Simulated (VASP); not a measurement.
# BaS (Fm-3m) in VASP: vibrations by perturbation theory with RPBE

Aim: the vibrations by perturbation theory of BaS with RPBE.

Program: VASP 6.6.1. These are calculated values, not measurements. Logs are shortened: lines on timing, memory, paths and dates and some standing lists are left out, and cuts for length are marked.

## 1. The cell of the first run

Symmetry: Fm-3m, No. 225, cubic system. The conventional cell has a = 6.409 Å, b = 6.409 Å, c = 6.409 Å, α = 90.00°, β = 90.00°, γ = 90.00°. Within 4.2 Å of Ba (site symmetry m-3m) lie 6 S at 3.20 Å. Within 4.2 Å of S (site symmetry m-3m) lie 6 Ba at 3.20 Å.

## 2. Vibrations by perturbation theory, RPBE

INCAR reads:

```
SYSTEM = BaS
ALGO = Normal
EDIFF = 1E-8
ENCUT = 520
GGA = RP
IBRION = 8
ISIF = 2
ISMEAR = 0
LASPH = .TRUE.
LCHARG = .FALSE.
LREAL = .FALSE.
LWAVE = .FALSE.
NELM = 80
NSW = 1
PREC = Accurate
SIGMA = 0.01
```

KPOINTS reads:

```
k-points
0
G
  8 8 8
  0 0 0
```

POSCAR reads:

```
BaS
1.0
    0.0000000000      3.2044298799      3.2044298799
    3.2044298799      0.0000000000      3.2044298799
    3.2044298799      3.2044298799      0.0000000000
Ba S
1 1
Direct
    0.0000000000      0.0000000000      0.0000000000
    0.5000000000      0.5000000000      0.5000000000
```

Potentials or basis: VASP PAW PBE potentials, release 64 (Ba_sv, S).

The run is started by

```bash
> cat potpaw_PBE.64/Ba_sv/POTCAR potpaw_PBE.64/S/POTCAR > POTCAR
> mpirun -np 1 vasp_std > vasp.out
```

OUTCAR:

```text
SYSTEM = BaS
   EDIFF = 1E-8
   ENCUT = 520
   GGA = RP
   IBRION = 8
   ISIF = 2
   ISMEAR = 0
   LASPH = .TRUE.
   LREAL = .FALSE.
   NELM = 80
   NSW = 1
   PREC = Accurate

 ion  position               nearest neighbor table
   1  0.000  0.000  0.000-   2 3.20   2 3.20   2 3.20   2 3.20   2 3.20   2 3.20
   2  0.500  0.500  0.500-   1 3.20   1 3.20   1 3.20   1 3.20   1 3.20   1 3.20

  LATTYP: Found a face centered cubic cell.
 ALAT       =     6.4088597598

  Lattice vectors:

 A1 = (   0.0000000000,   3.2044298799,   3.2044298799)
 A2 = (   3.2044298799,   0.0000000000,   3.2044298799)
 A3 = (   3.2044298799,   3.2044298799,   0.0000000000)

Analysis of symmetry for initial positions (statically):
=====================================================================
 Subroutine PRICEL returns:
 Original cell was already a primitive cell.

 Routine SETGRP: Setting up the symmetry group for a
 face centered cubic supercell.

 Subroutine GETGRP returns: Found 48 space group operations
[... 9 lines left out ...]

 Routine SETGRP: Setting up the symmetry group for a
 face centered cubic supercell.

 Subroutine GETGRP returns: Found 48 space group operations
[... 11 lines left out ...]
                                     Primitive cell

  volume of cell :      65.8085

  direct lattice vectors                    reciprocal lattice vectors
     0.000000000  3.204429880  3.204429880    -0.156033996  0.156033996  0.156033996
     3.204429880  0.000000000  3.204429880     0.156033996 -0.156033996  0.156033996
     3.204429880  3.204429880  0.000000000     0.156033996  0.156033996 -0.156033996

  length of vectors
     4.531748196  4.531748196  4.531748196     0.270258809  0.270258809  0.270258809

  position of ions in fractional coordinates (direct lattice)
     0.000000000  0.000000000  0.000000000
     0.500000000  0.500000000  0.500000000

  ion indices of the primitive-cell ions
   primitive index   ion index
                 1           1
                 2           2

----------------------------------------------------------------------------------------

 KPOINTS: k-points

Automatic generation of k-mesh.
 Grid dimensions read from file:
 generate k-points for:    8    8    8

 Generating k-lattice:

  Cartesian coordinates                     Fractional coordinates (reciprocal lattice)
    -0.019504250  0.019504250  0.019504250     0.125000000  0.000000000  0.000000000
     0.019504250 -0.019504250  0.019504250     0.000000000  0.125000000  0.000000000
     0.019504250  0.019504250 -0.019504250     0.000000000  0.000000000  0.125000000

  Length of vectors
     0.033782351  0.033782351  0.033782351

  Shift w.r.t. Gamma in fractional coordinates (k-lattice)
     0.000000000  0.000000000  0.000000000

 Subroutine IBZKPT returns following result:
 ===========================================

 Found     29 irreducible k-points:

 Following reciprocal coordinates:
            Coordinates               Weight
  0.000000  0.000000  0.000000      1.000000
  0.125000  0.000000  0.000000      8.000000
  0.250000  0.000000  0.000000      8.000000
  0.375000  0.000000  0.000000      8.000000
  0.500000  0.000000  0.000000      4.000000
  0.125000  0.125000  0.000000      6.000000
[... 16 lines left out ...]
  0.500000  0.250000  0.125000     48.000000
 -0.375000  0.250000  0.125000     24.000000
 [... further k-points ...]
   k-points           NKPTS =     29   k-points in BZ     NKDIM =     29   number of bands    NBANDS=     12
   number of dos      NEDOS =    301   number of ions     NIONS =      2
   total plane-waves  NPLWV =  46656
   dimension x,y,z NGX =    36 NGY =   36 NGZ =   36
   dimension x,y,z NGXF=    72 NGYF=   72 NGZF=   72
   ions per type =               1   1
   NGX,Y,Z   is equivalent  to a cutoff of  13.21, 13.21, 13.21 a.u.
   NGXF,Y,Z  is equivalent  to a cutoff of  26.41, 26.41, 26.41 a.u.
 SYSTEM =  BaS
   PREC   = accura    normal or accurate (medium, high low for compatibility)
   ISTART =      0    job   : 0-new  1-cont  2-samecut
   ICHARG =      2    charge: 1-file 2-atom 10-const
   ISPIN  =      1    spin polarized calculation?
   LNONCOLLINEAR =      F non collinear calculations
   LSORBIT =      F    spin-orbit coupling
   LASPH  =      T    aspherical Exc in radial PAW
   ENCUT  =  520.0 eV  38.22 Ry    6.18 a.u.   8.43  8.43  8.43*2*pi/ulx,y,z
   NELM   =     80;   NELMIN=  2; NELMDL= -5     # of ELM steps
   EDIFF  = 0.1E-07   stopping-criterion for ELM
   LREAL  =      F    real-space projection
   EDIFFG = 0.1E-06   stopping-criterion for IOM
   NSW    =      1    number of steps for IOM
   IBRION =      8    ionic relax: 0-MD 1-quasi-New 2-CG
   NFREE  =      0    steps in history (QN), initial steepest desc. (CG)
   ISIF   =      2    stress and relaxation
   ISYM   =      2    0-nonsym 1-usesym 2-fastsym
   POTIM  = 0.5000    time-step for ionic-motion
   TEBEG  =    0.0;   TEEND  =   0.0 temperature during run
   PSTRESS=    0.0 pullay stress
   NELECT =      16.0000    total number of electrons
   NUPDOWN=      -1.0000    fix difference up-down
   EMIN   =  10.00;   EMAX   =-10.00  energy-range for DOS
   EFERMI =   0.00;   METHOD = LEGACY
   ISMEAR =     0;   SIGMA  =   0.01  broadening in eV -4-tet -1-fermi 0-gaus
   EFERMI_NEDOS =   21; number of points for ismear=-14 and -15
   IALGO  =     38    algorithm
   IMIX   =      4    mixing-type and parameters
     AMIX     =   0.40;   BMIX     =  1.00
     AMIX_MAG =   1.60;   BMIX_MAG =  1.00
  volume/ion in A,a.u.               =      32.90       222.05
  Fermi-wavevector in a.u.,A,eV,Ry     =   1.021772  1.930869 14.204731  1.044018
  Thomas-Fermi vector in A             =   2.155415
   LORBIT       =      0    0 simple, 1 ext, 2 COOP (PROOUT), +10 PAW based schemes
   GGA     = RP    functional components
   LHFCALC =     F    Hartree Fock is set to
   AEXX    =    0.0000 exact exchange contribution
   IVDW    =     0    specifies the selected vdW correction
   LEPSILON=     F    determine dielectric tensor
   LRPA    =     F    only Hartree local field effects (RPA)
 non-spin polarized calculation
 Gauss-broadening in eV      SIGMA  =   0.01
  energy-cutoff  :      520.00
  volume of cell :       65.81
 maximum number of plane-waves:      1807
 NGX is ok and might be reduce to    36
   NGX = 17   NGY = 17   NGZ = 17

--------------------------------------- Ionic step        1  -------------------------------------------

 number of electron      16.0000002 magnetization

 Free energy of the ion-electron system (eV)
  ---------------------------------------------------
  ext. energy  EPLUGINS =         0.00000000
  ---------------------------------------------------
  free energy    TOTEN  =        -9.62389461 eV

  energy without entropy =       -9.62389461  energy(sigma->0) =       -9.62389461

 E-fermi :   1.5838     XC(G=0):  -8.3670

 val. band max:        1.5184199227   @ k =   0.0000   0.0000   0.0000
 cond. band min:       3.7866481918   @ k =   0.5000   0.5000   0.0000
 fundamental gap:      2.2682282691
 Fermi energy:         1.5838151261

 k-point     1 :       0.0000    0.0000    0.0000
  band No.  band energies     occupation
      1     -24.6290      2.00000
      2      -9.6998      2.00000
      3      -9.6998      2.00000
      4      -9.6998      2.00000
      5      -8.8101      2.00000
      6       1.5184      2.00000
      7       1.5184      2.00000
      8       1.5184      2.00000
      9       5.3019      0.00000
     10       5.4837      0.00000
     11       5.4837      0.00000
     12       5.4837      0.00000
[... 331 lines left out ...]
 k-point    24 :      -0.3750    0.2500    0.1250
  band No.  band energies     occupation
      1     -24.5811      2.00000
      2     -10.5592      2.00000
      3      -9.8798      2.00000
      4      -9.7967      2.00000
      5      -7.9335      2.00000
      6       0.0943      2.00000
      7       0.6785      2.00000
      8       0.7547      2.00000
      9       6.3206      0.00000
     10       6.4818      0.00000
     11       8.2003      0.00000
     12       8.4269      0.00000

 [... further k-points ...]
[... 5 lines left out ...]
  --------------------------------------------------------------------------------------
  -------------------------------------------------------------------------------------
  Total        1.0375974      1.0375974      1.0375974      0.0000000      0.0000000     -0.0000000
  in kB       25.2613835     25.2613835     25.2613835      0.0000000      0.0000000     -0.0000000
  external PRESSURE =      25.2613835 kB  Pullay stress =       0.0000000 kB

 VOLUME and BASIS-vectors are now :
 -----------------------------------------------------------------------------
  energy-cutoff  :      520.00
  volume of cell :       65.81
      direct lattice vectors                 reciprocal lattice vectors
     0.000000000  3.204429880  3.204429880    -0.156033996  0.156033996  0.156033996
     3.204429880  0.000000000  3.204429880     0.156033996 -0.156033996  0.156033996
     3.204429880  3.204429880  0.000000000     0.156033996  0.156033996 -0.156033996

 POSITION                                       TOTAL-FORCE (eV/Angst)
 -----------------------------------------------------------------------------------
      0.00000      0.00000      0.00000         0.000000      0.000000      0.000000
      3.20443      3.20443      3.20443        -0.000000     -0.000000     -0.000000
 -----------------------------------------------------------------------------------
    total drift:                                0.000000      0.000000      0.000000

  FREE ENERGIE OF THE ION-ELECTRON SYSTEM (eV)
  ---------------------------------------------------
  free  energy   TOTEN  =        -9.6238946129 eV

  energy  without entropy=       -9.6238946129  energy(sigma->0) =       -9.62389461

[... ionic steps 2 to 3 ...]

--------------------------------------- Ionic step        4  -------------------------------------------

------------------------ aborting loop because EDIFF is reached ----------------------------------------

[... ionic steps 5 to 6 ...]

--------------------------------------- Ionic step        7  -------------------------------------------

 Free energy of the ion-electron system (eV)
  ---------------------------------------------------
  ---------------------------------------------------
  free energy    TOTEN  =        -0.11208906 eV

  energy without entropy =       -0.11208906

------------------------ aborting loop because EDIFF is reached ----------------------------------------

 INTERNAL STRAIN TENSOR  FOR ION    2  DIRECTION 1   (eV/Angst):
 -----------------------------------------------------------------------------
    -0.01193 -0.00000 -0.00000
     0.00000  0.00259 -0.00000
     0.00000 -0.00000  0.00259

 INTERNAL STRAIN TENSOR FOR ION    2 for displacements in x,y,z  (eV/Angst):
          X           Y           Z          XY          YZ          ZX
  --------------------------------------------------------------------------------
  x     0.00000     0.00000     0.00000     0.00000     0.00000     0.00000
  y     0.00000     0.00000     0.00000     0.00000     0.00000     0.00000
  z     0.00000     0.00000     0.00000     0.00000     0.00000     0.00000

 SECOND DERIVATIVES (NOT SYMMETRIZED)
 ------------------------------------
               1X          1Y          1Z          2X          2Y          2Z
  1X    -2.061475    0.000000    0.000000    2.061475    0.000000    0.000000
  1Y     0.000000   -2.061475    0.000000    0.000000    2.061475    0.000000
  1Z     0.000000    0.000000   -2.061475    0.000000    0.000000    2.061475
  2X     2.066488    0.000000    0.000000   -2.066488    0.000000    0.000000
  2Y     0.000000    2.066488    0.000000    0.000000   -2.066488    0.000000
  2Z     0.000000    0.000000    2.066488    0.000000    0.000000   -2.066488

 Eigenvectors and eigenvalues of the dynamical matrix
 ----------------------------------------------------

   1 f  =    4.406713 THz    27.688197 2PiTHz  146.992139 cm-1    18.224694 meV
             X         Y         Z           dx          dy          dz
      0.000000  0.000000  0.000000    -0.434657    0.000000    0.000000
      3.204430  3.204430  3.204430     0.900596    0.000000    0.000000

   2 f  =    4.406713 THz    27.688197 2PiTHz  146.992139 cm-1    18.224694 meV
             X         Y         Z           dx          dy          dz
      0.000000  0.000000  0.000000     0.000000    0.000000   -0.434657
      3.204430  3.204430  3.204430     0.000000    0.000000    0.900596

   3 f  =    4.406713 THz    27.688197 2PiTHz  146.992139 cm-1    18.224694 meV
             X         Y         Z           dx          dy          dz
      0.000000  0.000000  0.000000    -0.000000    0.434657    0.000000
      3.204430  3.204430  3.204430     0.000000   -0.900596    0.000000

   4 f/i=    0.002095 THz     0.013163 2PiTHz    0.069878 cm-1     0.008664 meV
             X         Y         Z           dx          dy          dz
      0.000000  0.000000  0.000000     0.900596    0.000000    0.000000
      3.204430  3.204430  3.204430     0.434657    0.000000    0.000000

   5 f/i=    0.002095 THz     0.013163 2PiTHz    0.069878 cm-1     0.008664 meV
             X         Y         Z           dx          dy          dz
      0.000000  0.000000  0.000000    -0.000000   -0.900596    0.000000
      3.204430  3.204430  3.204430     0.000000   -0.434657    0.000000

   6 f/i=    0.002095 THz     0.013163 2PiTHz    0.069878 cm-1     0.008664 meV
             X         Y         Z           dx          dy          dz
      0.000000  0.000000  0.000000     0.000000    0.000000    0.900596
      3.204430  3.204430  3.204430     0.000000    0.000000    0.434657

--------------------------------------------------------------------------------------------------------

 ELASTIC MODULI CONTR FROM IONIC RELAXATION (kBar)
 Direction    XX          YY          ZZ          XY          YZ          ZX
 --------------------------------------------------------------------------------
 XX           0.0000      0.0000      0.0000      0.0000      0.0000      0.0000
 YY           0.0000      0.0000      0.0000      0.0000      0.0000      0.0000
 ZZ           0.0000      0.0000      0.0000      0.0000      0.0000      0.0000
 XY           0.0000      0.0000      0.0000      0.0000      0.0000      0.0000
 YZ           0.0000      0.0000      0.0000      0.0000      0.0000      0.0000
 ZX           0.0000      0.0000      0.0000      0.0000      0.0000      0.0000
 --------------------------------------------------------------------------------
```

It took 6.1 min on 1 thread of Intel Xeon Platinum 8375C at 2.90GHz (Ice Lake), shared host; peak memory 0.32 GiB.

Results:

| Item | Value |
| --- | --- |
| Highest phonon frequency at Γ, LO-TO splitting left out | 147 cm⁻¹ |

Phonon frequencies in cm⁻¹ (negative: imaginary):
| q point | frequencies |
| --- | --- |
| (0.000, 0.000, 0.000) | 0 0 0 147 147 147 |

Caveat: the cell wasn't relaxed at this level first, which shifts response properties; the PAW data sets were made with another functional, which shifts forces and pressure a little; spin-orbit coupling is left out, which moves the levels of the heavy elements.
